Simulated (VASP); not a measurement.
# SrAl2H2 (P-3m1) in VASP: notebook, part 2 of 2

VASP 6.6.1. Earlier steps stand in the parts before.

**3. Single point, PBEsol (strain -0.080 along x and y, +0.040 along z)**

The input, INCAR:

```
SYSTEM = SrAl2H2
ALGO     = Normal         ! electronic algorithm
EDIFF    = 1E-6           ! SCF threshold, eV
ENCUT    = 520            ! plane-wave cutoff, eV
GGA      = PS             ! functional
ISIF     = 2              ! what is computed and relaxed
ISMEAR   = 0              ! smearing method
LASPH    = .True.         ! aspherical terms in the spheres
LCHARG   = .False.        ! write CHGCAR
LREAL    = .False.        ! projectors in reciprocal space
LWAVE    = .False.        ! write WAVECAR
NBANDS   = 17             ! bands
NELM     = 60             ! most SCF steps
PREC     = Accurate       ! precision mode
SIGMA    = 0.15           ! smearing width, eV
```

The input, KPOINTS:

```
k-points
0
Gamma
  12 12 10
  0 0 0
```

The input, POSCAR:

```
SrAl2H2
1.0
    4.1632741038      0.0000000000      0.0000000000
   -2.0816370519      3.6055011368      0.0000000000
    0.0000000000      0.0000000000      4.9102560000
Sr Al H
1 2 2
Direct
    0.0000000000      0.0000000000      0.0000000000
    0.3333333333      0.6666666667      0.4589000000
    0.6666666667      0.3333333333      0.5411000000
    0.3333333333      0.6666666667      0.0976000000
    0.6666666667      0.3333333333      0.9024000000
```

Potentials or basis: VASP PAW PBE potentials, release 64 (Sr_sv, Al, H).

Started as:

```sh
> cat potpaw_PBE.64/Sr_sv/POTCAR potpaw_PBE.64/Al/POTCAR potpaw_PBE.64/H/POTCAR > POTCAR
> mpirun -np 1 vasp_std > vasp.out
```

OUTCAR:

```text
SYSTEM = SrAl2H2
   EDIFF = 1E-6
   ENCUT = 520
   GGA = PS
   ISIF = 2
   ISMEAR = 0
   LASPH = .True.
   LREAL = .False.
   NELM = 60
   PREC = Accurate

 ion  position               nearest neighbor table
   1  0.000  0.000  0.000-   4 2.45   5 2.45   4 2.45   5 2.45   5 2.45   4 2.45   2 3.29   3 3.29
                             2 3.29   3 3.29   2 3.29   3 3.29   3 3.58   2 3.58   2 3.58   3 3.58
   2  0.333  0.667  0.459-   4 1.77   3 2.44   3 2.44   3 2.44   1 3.29   1 3.29   1 3.29   1 3.58
                             1 3.58   1 3.58
   3  0.667  0.333  0.541-   5 1.77   2 2.44   2 2.44   2 2.44   1 3.29   1 3.29   1 3.29   1 3.58
                             1 3.58   1 3.58
   4  0.333  0.667  0.098-   2 1.77   1 2.45   1 2.45   1 2.45
   5  0.667  0.333  0.902-   3 1.77   1 2.45   1 2.45   1 2.45

  LATTYP: Found a hexagonal cell.
 ALAT       =     4.1632741038
 C/A-ratio  =     1.1794217430

  Lattice vectors:

 A1 = (   4.1632741038,   0.0000000000,   0.0000000000)
 A2 = (  -2.0816370519,   3.6055011368,   0.0000000000)
 A3 = (   0.0000000000,   0.0000000000,   4.9102560000)

Analysis of symmetry for initial positions (statically):
=====================================================================
 Subroutine PRICEL returns:
 Original cell was already a primitive cell.

 Routine SETGRP: Setting up the symmetry group for a
 hexagonal supercell.

 Subroutine GETGRP returns: Found 12 space group operations
 (whereof 12 operations were pure point group operations)
 out of a pool of 24 trial point group operations.

The static configuration has the point symmetry D_3d.

Analysis of symmetry for dynamics (positions and initial velocities):
=====================================================================
 Subroutine PRICEL returns:
 Original cell was already a primitive cell.

[... 134 lines left out ...]
  volume/ion in A,a.u.               =      14.74        99.48
  Fermi-wavevector in a.u.,A,eV,Ry     =   1.023287  1.933732 14.246879  1.047116
  Thomas-Fermi vector in A             =   2.157012
   LORBIT       =      0    0 simple, 1 ext, 2 COOP (PROOUT), +10 PAW based schemes
   GGA     = PS    functional components
   LHFCALC =     F    Hartree Fock is set to
   AEXX    =    0.0000 exact exchange contribution
   IVDW    =     0    specifies the selected vdW correction
   LEPSILON=     F    determine dielectric tensor
   LRPA    =     F    only Hartree local field effects (RPA)
 non-spin polarized calculation
 Gauss-broadening in eV      SIGMA  =   0.15
  energy-cutoff  :      520.00
  volume of cell :       73.71
 maximum number of plane-waves:      2010
 NGX is ok and might be reduce to    32
   NGX = 15   NGY = 15   NGZ = 19

 number of electron      18.0000000 magnetization

 Free energy of the ion-electron system (eV)
  ---------------------------------------------------
  ext. energy  EPLUGINS =         0.00000000
  ---------------------------------------------------
  free energy    TOTEN  =       -17.66367583 eV

  energy without entropy =      -17.65391547  energy(sigma->0) =      -17.65879565

 E-fermi :   4.7562     XC(G=0):  -9.6802

 val. band max:        4.7457706316   @ k =   0.0000   0.0833   0.2000
 cond. band min:       4.7594038621   @ k =   0.0000   0.0833   0.4000
 fundamental gap:      0.0136332305
 Fermi energy:         4.7562075671

 k-point     1 :       0.0000    0.0000    0.0000
  band No.  band energies     occupation
      1     -30.3679      2.00000
      2     -12.5348      2.00000
      3     -12.3730      2.00000
      4     -12.3730      2.00000
      5      -4.4546      2.00000
      6       0.5136      2.00000
[... 457 lines left out ...]
      4     -12.3887      2.00000
      5      -4.0327      2.00000
      6      -0.0460      2.00000
[... 9 lines left out ...]
     16       9.7386      0.00000
     17      10.2908      0.00000

 [... further k-points ...]

------------------------ aborting loop because EDIFF is reached ----------------------------------------

  FORCE on cell =-STRESS in cart. coord.  units (eV):
  Direction    XX          YY          ZZ          XY          YZ          ZX
  --------------------------------------------------------------------------------------
  -------------------------------------------------------------------------------------
  Total        6.3744354      6.3744354     -1.3703250      0.0000000      0.0000000      0.0000000
  in kB      138.5630808    138.5630808    -29.7871791      0.0000000      0.0000000      0.0000000
  external PRESSURE =      82.4463275 kB  Pullay stress =       0.0000000 kB

 VOLUME and BASIS-vectors are now :
 -----------------------------------------------------------------------------
  energy-cutoff  :      520.00
  volume of cell :       73.71
      direct lattice vectors                 reciprocal lattice vectors
     4.163274104  0.000000000  0.000000000     0.240195571  0.138676977  0.000000000
    -2.081637052  3.605501137  0.000000000     0.000000000  0.277353955  0.000000000
     0.000000000  0.000000000  4.910256000     0.000000000  0.000000000  0.203655369

 POSITION                                       TOTAL-FORCE (eV/Angst)
 -----------------------------------------------------------------------------------
      0.00000      0.00000      0.00000         0.000000      0.000000      0.000000
     -0.00000      2.40367      2.25332         0.000000      0.000000     -0.444656
      2.08164      1.20183      2.65694         0.000000      0.000000      0.444656
     -0.00000      2.40367      0.47924        -0.000000      0.000000      0.385391
      2.08164      1.20183      4.43102         0.000000     -0.000000     -0.385391
 -----------------------------------------------------------------------------------
    total drift:                                0.000000     -0.000000      0.000000

  FREE ENERGIE OF THE ION-ELECTRON SYSTEM (eV)
  ---------------------------------------------------
  free  energy   TOTEN  =       -17.6636758258 eV

  energy  without entropy=      -17.6539154689  energy(sigma->0) =      -17.65879565
```

OSZICAR:

```text
N       E                     dE             d eps       ncg     rms          rms(c)
DAV:   1     0.472278384908E+02    0.47228E+02   -0.78321E+03  5508   0.932E+02
DAV:   2    -0.152669864361E+02   -0.62495E+02   -0.59990E+02  7075   0.165E+02
DAV:   3    -0.181767502554E+02   -0.29098E+01   -0.28937E+01  8776   0.299E+01
DAV:   4    -0.182441342215E+02   -0.67384E-01   -0.67358E-01  7392   0.406E+00
DAV:   5    -0.182453918806E+02   -0.12577E-02   -0.12576E-02  8523   0.503E-01    0.185E+01
DAV:   6    -0.178014123878E+02    0.44398E+00   -0.25923E-01  6949   0.297E+00    0.110E+01
DAV:   7    -0.176679714832E+02    0.13344E+00   -0.54237E-01  7137   0.419E+00    0.219E+00
DAV:   8    -0.176719018536E+02   -0.39304E-02   -0.60037E-02  6742   0.128E+00    0.244E+00
DAV:   9    -0.176731231929E+02   -0.12213E-02   -0.19257E-03  8100   0.245E-01    0.230E+00
DAV:  10    -0.176773850174E+02   -0.42618E-02   -0.11083E-02  8147   0.667E-01    0.554E+00
DAV:  11    -0.176717776176E+02    0.56074E-02   -0.13446E-01  6477   0.234E+00    0.708E+00
DAV:  12    -0.176640615625E+02    0.77161E-02   -0.25204E-02  6099   0.117E+00    0.180E+00
DAV:  13    -0.176636981091E+02    0.36345E-03   -0.33495E-03  9034   0.357E-01    0.416E-01
DAV:  14    -0.176636964028E+02    0.17063E-05   -0.17491E-04  6896   0.801E-02    0.355E-01
DAV:  15    -0.176636754596E+02    0.20943E-04   -0.10383E-04  8510   0.635E-02    0.210E-02
DAV:  16    -0.176636765650E+02   -0.11054E-05   -0.72199E-06  7743   0.163E-02    0.690E-02
DAV:  17    -0.176636758258E+02    0.73919E-06   -0.34724E-06  6672   0.131E-02
   1 F= -.17663676E+02 E0= -.17658796E+02  d E =-.976036E-02
```

stdout:

```text
POSCAR found type information on POSCAR SrAlH
 POSCAR found :  3 types and       5 ions
 scaLAPACK will be used
 -----------------------------------------------------------------------------
|                                                                             |
|                                                                             |
|     You enforced a specific xc type in the INCAR file but a different       |
|     I HOPE YOU KNOW WHAT YOU ARE DOING!                                     |
|                                                                             |
 -----------------------------------------------------------------------------

 LDA part: xc-table for (Slater+PW92), standard interpolation
 POSCAR, INCAR and KPOINTS ok, starting setup
 FFT: planning ... GRIDC
 FFT: planning ... GRID_SOFT
 FFT: planning ... GRID
 WAVECAR not read
 entering main loop
```

Wall time 2.5 min (1 thread of Intel Xeon Platinum 8488C (Sapphire Rapids), shared host); peak memory 0.35 GiB.

What came out:

```yaml
Free_energy: -17.6637 eV
Pressure: 8.2 GPa
Largest_force: 0.445 eV/Å
Band_gap_on_the_k_mesh: zero (bands 9 and 10 overlap by 1.44 eV)
```

Forces on the atoms (eV/Å):
```
Sr   0.000  0.000  0.000
Al   0.000  0.000 -0.445
Al   0.000  0.000  0.445
H    0.000  0.000  0.385
H    0.000  0.000 -0.385
```

Stress tensor (GPa, compression positive):
```
13.86  0.00  0.00
 0.00 13.86  0.00
 0.00  0.00 -2.98
```

Levels at points of the mesh, in eV from the Fermi level:
```tsv
k point	band 5	band 6	band 7	band 8	band 9	band 10	band 11	band 12	band 13	band 14
(0.00, 0.00, 0.00)	-9.21	-4.24	-4.09	-0.07	-0.07	0.52	3.40	3.40	4.07	4.07
(0.50, 0.00, 0.00)	-6.81	-6.44	-3.39	-2.26	-0.73	-0.62	2.11	2.32	2.78	5.53
(0.00, 0.00, 0.50)	-7.92	-7.26	-2.12	0.82	0.82	1.58	1.58	1.60	2.19	2.19
(0.50, 0.00, 0.50)	-6.83	-5.49	-4.33	-3.87	-1.20	1.78	2.53	4.35	4.52	5.22
```

Caveat: the cell differs from its parent crystal (strain -0.080 along x and y, +0.040 along z); the stress differs along the axes, from -3 to 14 GPa; the PAW data sets were made with another functional, which shifts forces and pressure a little.

The gap in the log of VASP goes by the Fermi energy; the results here count the filled bands.